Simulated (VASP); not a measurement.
# LaBi (Fm-3m) in VASP: further runs

The runs below take LaBi through relaxation of cell and atoms, with PBEsol.

All numbers are computed with VASP 6.6.1; they aren't measurements. Logs are shortened: lines on timing, memory, paths and dates and some standing lists are left out, and cuts for length are marked.

## 1. The cell of the first run

Symmetry: Fm-3m, No. 225, cubic system. The conventional cell has a = 6.556 Å, b = 6.556 Å, c = 6.556 Å, α = 90.00°, β = 90.00°, γ = 90.00°. Within 4.3 Å of La (site symmetry m-3m) lie 6 Bi at 3.28 Å. Bi (site symmetry m-3m) has 6 La at 3.28 Å within 4.3 Å.

## 2. Relaxation of cell and atoms, PBEsol, target pressure 1 GPa, at which the enthalpy is minimised

The input, INCAR:

```
  PREC = Accurate
  ENCUT = 600
  EDIFF = 1E-6
  ISMEAR = -1
  SIGMA = 0.1
  LREAL = F
  LASPH = T
  NELM = 80
  ALGO = Normal
  ISIF = 3
  LWAVE = F
  LCHARG = F
  GGA = PS
  IBRION = 2
  NSW = 100
  EDIFFG = -0.002
  PSTRESS = 10.0
```

The input, KPOINTS:

```
regular mesh
0
Gamma
  12 12 12
```

The input, POSCAR:

```
LaBi
1.0
    0.0000000000      3.2782330382      3.2782330382
    3.2782330382      0.0000000000      3.2782330382
    3.2782330382      3.2782330382      0.0000000000
La Bi
1 1
Direct
    0.0000000000      0.0000000000      0.0000000000
    0.5000000000      0.5000000000      0.5000000000
```

Potentials or basis: VASP PAW PBE potentials, release 64 (La, Bi_d).

Launch:

```console
$ cat potpaw_PBE.64/La/POTCAR potpaw_PBE.64/Bi_d/POTCAR > POTCAR
$ mpirun -np 1 vasp_std > vasp.out
```

OUTCAR:

```text
PREC = Accurate
   ENCUT = 600
   EDIFF = 1E-6
   ISMEAR = -1
   LREAL = F
   LASPH = T
   NELM = 80
   ISIF = 3
   GGA = PS
   IBRION = 2
   NSW = 100
   EDIFFG = -0.002
   PSTRESS = 10.0

 ion  position               nearest neighbor table
   1  0.000  0.000  0.000-   2 3.28   2 3.28   2 3.28   2 3.28   2 3.28   2 3.28
   2  0.500  0.500  0.500-   1 3.28   1 3.28   1 3.28   1 3.28   1 3.28   1 3.28

  LATTYP: Found a face centered cubic cell.
 ALAT       =     6.5564660764

  Lattice vectors:

 A1 = (   0.0000000000,   3.2782330382,   3.2782330382)
 A2 = (   3.2782330382,   0.0000000000,   3.2782330382)
 A3 = (   3.2782330382,   3.2782330382,   0.0000000000)

Analysis of symmetry for initial positions (statically):
=====================================================================
 Subroutine PRICEL returns:
 Original cell was already a primitive cell.

 Routine SETGRP: Setting up the symmetry group for a
 face centered cubic supercell.

 Subroutine GETGRP returns: Found 48 space group operations
 (whereof 48 operations were pure point group operations)
 out of a pool of 48 trial point group operations.

The static configuration has the point symmetry O_h .

Analysis of symmetry for dynamics (positions and initial velocities):
=====================================================================
 Subroutine PRICEL returns:
 Original cell was already a primitive cell.

 Routine SETGRP: Setting up the symmetry group for a
 face centered cubic supercell.

 Subroutine GETGRP returns: Found 48 space group operations
 (whereof 48 operations were pure point group operations)
 out of a pool of 48 trial point group operations.

The dynamic configuration has the point symmetry O_h .

 Subroutine INISYM returns: Found 48 space group operations
 (whereof 48 operations are pure point group operations),
 and found     1 'primitive' translations

----------------------------------------------------------------------------------------

                                     Primitive cell

  volume of cell :      70.4611

  direct lattice vectors                    reciprocal lattice vectors
     0.000000000  3.278233038  3.278233038    -0.152521189  0.152521189  0.152521189
     3.278233038  0.000000000  3.278233038     0.152521189 -0.152521189  0.152521189
     3.278233038  3.278233038  0.000000000     0.152521189  0.152521189 -0.152521189

  length of vectors
     4.636121623  4.636121623  4.636121623     0.264174448  0.264174448  0.264174448

  position of ions in fractional coordinates (direct lattice)
     0.000000000  0.000000000  0.000000000
     0.500000000  0.500000000  0.500000000

  ion indices of the primitive-cell ions
   primitive index   ion index
                 1           1
                 2           2

----------------------------------------------------------------------------------------

 KPOINTS: regular mesh

Automatic generation of k-mesh.
 Grid dimensions read from file:
 generate k-points for:   12   12   12

 Generating k-lattice:

  Cartesian coordinates                     Fractional coordinates (reciprocal lattice)
    -0.012710099  0.012710099  0.012710099     0.083333333  0.000000000  0.000000000
     0.012710099 -0.012710099  0.012710099     0.000000000  0.083333333  0.000000000
     0.012710099  0.012710099 -0.012710099     0.000000000  0.000000000  0.083333333

  Length of vectors
     0.022014537  0.022014537  0.022014537

  Shift w.r.t. Gamma in fractional coordinates (k-lattice)
     0.000000000  0.000000000  0.000000000

 Subroutine IBZKPT returns following result:
 ===========================================

 Found     72 irreducible k-points:

 Following reciprocal coordinates:
            Coordinates               Weight
  0.000000  0.000000  0.000000      1.000000
  0.083333  0.000000  0.000000      8.000000
  0.166667  0.000000  0.000000      8.000000
  0.250000  0.000000  0.000000      8.000000
  0.333333  0.000000  0.000000      8.000000
  0.416667  0.000000  0.000000      8.000000
[... 16 lines left out ...]
  0.500000  0.166667  0.000000     24.000000
 -0.416667  0.166667  0.000000     24.000000
 [... further k-points ...]
   k-points           NKPTS =     72   k-points in BZ     NKDIM =     72   number of bands    NBANDS=     17
   number of dos      NEDOS =    301   number of ions     NIONS =      2
   total plane-waves  NPLWV =  64000
   dimension x,y,z NGX =    40 NGY =   40 NGZ =   40
   dimension x,y,z NGXF=    80 NGYF=   80 NGZF=   80
   ions per type =               1   1
   NGX,Y,Z   is equivalent  to a cutoff of  14.34, 14.34, 14.34 a.u.
   NGXF,Y,Z  is equivalent  to a cutoff of  28.69, 28.69, 28.69 a.u.
 SYSTEM =  unknown system
   PREC   = accura    normal or accurate (medium, high low for compatibility)
   ISTART =      0    job   : 0-new  1-cont  2-samecut
   ICHARG =      2    charge: 1-file 2-atom 10-const
   ISPIN  =      1    spin polarized calculation?
   LNONCOLLINEAR =      F non collinear calculations
   LSORBIT =      F    spin-orbit coupling
   LASPH  =      T    aspherical Exc in radial PAW
   ENCUT  =  600.0 eV  44.10 Ry    6.64 a.u.   9.26  9.26  9.26*2*pi/ulx,y,z
   NELM   =     80;   NELMIN=  2; NELMDL= -5     # of ELM steps
   EDIFF  = 0.1E-05   stopping-criterion for ELM
   LREAL  =      F    real-space projection
   EDIFFG = -.2E-02   stopping-criterion for IOM
   NSW    =    100    number of steps for IOM
   IBRION =      2    ionic relax: 0-MD 1-quasi-New 2-CG
   NFREE  =      1    steps in history (QN), initial steepest desc. (CG)
   ISIF   =      3    stress and relaxation
   ISYM   =      2    0-nonsym 1-usesym 2-fastsym
   POTIM  = 0.5000    time-step for ionic-motion
   TEBEG  =    0.0;   TEEND  =   0.0 temperature during run
   PSTRESS=   10.0 pullay stress
   NELECT =      26.0000    total number of electrons
   NUPDOWN=      -1.0000    fix difference up-down
   EMIN   =  10.00;   EMAX   =-10.00  energy-range for DOS
   EFERMI =   0.00;   METHOD = LEGACY
   ISMEAR =    -1;   SIGMA  =   0.10  broadening in eV -4-tet -1-fermi 0-gaus
   EFERMI_NEDOS =   21; number of points for ismear=-14 and -15
   IALGO  =     38    algorithm
   IMIX   =      4    mixing-type and parameters
     AMIX     =   0.40;   BMIX     =  1.00
     AMIX_MAG =   1.60;   BMIX_MAG =  1.00
  volume/ion in A,a.u.               =      35.23       237.75
  Fermi-wavevector in a.u.,A,eV,Ry     =   1.174220  2.218954 18.759611  1.378793
  Thomas-Fermi vector in A             =   2.310621
   LORBIT       =      0    0 simple, 1 ext, 2 COOP (PROOUT), +10 PAW based schemes
   GGA     = PS    functional components
   LHFCALC =     F    Hartree Fock is set to
   AEXX    =    0.0000 exact exchange contribution
   IVDW    =     0    specifies the selected vdW correction
   LEPSILON=     F    determine dielectric tensor
   LRPA    =     F    only Hartree local field effects (RPA)
 conjugate gradient relaxation of ions
 non-spin polarized calculation
  energy-cutoff  :      600.00
  volume of cell :       70.46
 maximum number of plane-waves:      2397
 NGX is ok and might be reduce to    40
   NGX = 19   NGY = 19   NGZ = 19

--------------------------------------- Ionic step        1  -------------------------------------------

 number of electron      25.9999998 magnetization

 Free energy of the ion-electron system (eV)
  ---------------------------------------------------
  ext. energy  EPLUGINS =         0.00000000
  ---------------------------------------------------
  free energy    TOTEN  =       -11.78451396 eV

  energy without entropy =      -11.77299654  energy(sigma->0) =      -11.77875525

------------------------ aborting loop because EDIFF is reached ----------------------------------------

  FORCE on cell =-STRESS in cart. coord.  units (eV):
  Direction    XX          YY          ZZ          XY          YZ          ZX
  --------------------------------------------------------------------------------------
  -------------------------------------------------------------------------------------
  Total       -0.0310248     -0.0310248     -0.0310248     -0.0000000      0.0000000      0.0000000
  in kB       -0.7054573     -0.7054573     -0.7054573     -0.0000000      0.0000000      0.0000000
  external PRESSURE =     -10.7054573 kB  Pullay stress =      10.0000000 kB
[... 61 lines left out ...]
  enthalpy is  TOTEN    =       -11.3466171180 eV   P V=        0.4249697332

--------------------------------------- Ionic step        3  -------------------------------------------

 number of electron      26.0000001 magnetization

 Free energy of the ion-electron system (eV)
  ---------------------------------------------------
  ext. energy  EPLUGINS =         0.00000000
  ---------------------------------------------------
  free energy    TOTEN  =       -11.78065053 eV

  energy without entropy =      -11.76895808  energy(sigma->0) =      -11.77480430

 E-fermi :   7.0713     XC(G=0):  -9.8278

 val. band max:        7.0500432838   @ k =   0.0833   0.0000   0.0000
 cond. band min:       7.1267762997   @ k =   0.0833   0.0833   0.0000
 fundamental gap:      0.0767330159
 Fermi energy:         7.0712514262

 k-point     1 :       0.0000    0.0000    0.0000
  band No.  band energies     occupation
      1     -25.5752      2.00000
      2     -14.6186      2.00000
      3     -14.6186      2.00000
      4     -14.5621      2.00000
      5     -14.5621      2.00000
      6     -14.5621      2.00000
[... 9 lines left out ...]
     16       8.2411      0.00002
     17       8.9391      0.00000
[... 443 lines left out ...]
      1     -25.5551      2.00000
      2     -14.6380      2.00000
      3     -14.6290      2.00000
      4     -14.5604      2.00000
      5     -14.5557      2.00000
      6     -14.5539      2.00000
[... 9 lines left out ...]
     16       9.0531      0.00000
     17       9.2469      0.00000

 [... further k-points ...]
[... 5 lines left out ...]
  --------------------------------------------------------------------------------------
  -------------------------------------------------------------------------------------
  Total        0.4283639      0.4283639      0.4283639      0.0000000      0.0000000     -0.0000000
  in kB        9.9319210      9.9319210      9.9319210      0.0000000      0.0000000     -0.0000000
  external PRESSURE =      -0.0680790 kB  Pullay stress =      10.0000000 kB
[... 17 lines left out ...]
  FREE ENERGIE OF THE ION-ELECTRON SYSTEM (eV)
  ---------------------------------------------------
  free  energy   TOTEN  =       -11.7806505281 eV

  energy  without entropy=      -11.7689580799  energy(sigma->0) =      -11.77480430

  enthalpy is  TOTEN    =       -11.3493503795 eV   P V=        0.4313001486

 reached required accuracy - stopping structural energy minimisation
```

Run time: 3.1 min. Hardware: 1 thread of Intel Xeon 6975P-C (Granite Rapids), shared host; peak memory 0.35 GiB.

What came out:

- Free energy: -11.7807 eV
- Relaxed volume: 34.55 Å³/atom
- Relaxed cell: a = 4.606 Å, b = 4.606 Å, c = 4.606 Å, α = 60.00°, β = 60.00°, γ = 60.00°
- Space group after relaxing (to 0.1 Å): Fm-3m (No. 225)
- Energy change on relaxing (the run minimises the enthalpy): +1.9 meV/atom
- Ionic steps: 3
- Pressure after relaxing: 1.0 GPa
- Band gap on the k mesh: zero (bands 13 and 14 overlap by 0.54 eV)

The path:
| step | energy change (eV) | largest force (eV/Å) | pressure (GPa) | volume (Å³) |
| --- | --- | --- | --- | --- |
| 1 | 0.0000 | 0.0000 | -0.07 | 70.46 |
| 2 | 0.0129 | 0.0000 | 1.89 | 68.09 |
| 3 | 0.0039 | 0.0000 | 0.99 | 69.10 |

Final structure:
```cif
data_structure
_symmetry_space_group_name_H-M 'P 1'
_symmetry_Int_Tables_number 1
_cell_length_a 4.6061
_cell_length_b 4.6061
_cell_length_c 4.6061
_cell_angle_alpha 60.000
_cell_angle_beta 60.000
_cell_angle_gamma 60.000
_cell_volume 69.10
loop_
_atom_site_label
_atom_site_type_symbol
_atom_site_fract_x
_atom_site_fract_y
_atom_site_fract_z
_atom_site_occupancy
La1 La 0.00000 0.00000 0.00000 1
Bi1 Bi 0.50000 0.50000 0.50000 1
```

Levels at points of the mesh, in eV from the Fermi level:
```csv
k point,band 10,band 11,band 12,band 13,band 14,band 15,band 16,band 17
"(0.00, 0.00, 0.00)",-10.60,0.25,0.25,0.25,1.17,1.17,1.17,1.87
"(0.50, 0.00, 0.00)",-9.47,-3.43,-1.74,-1.74,1.76,2.02,2.02,2.22
"(0.50, 0.50, 0.00)",-10.17,-1.65,-0.36,-0.29,-0.29,2.06,2.09,2.14
```

Caveat: the cell is relaxed towards a set pressure, so the run minimises the enthalpy, not the energy; the PAW data sets were made with another functional, which shifts forces and pressure a little; spin-orbit coupling is left out, which moves the levels of the heavy elements.

[end of part 1 of 2]
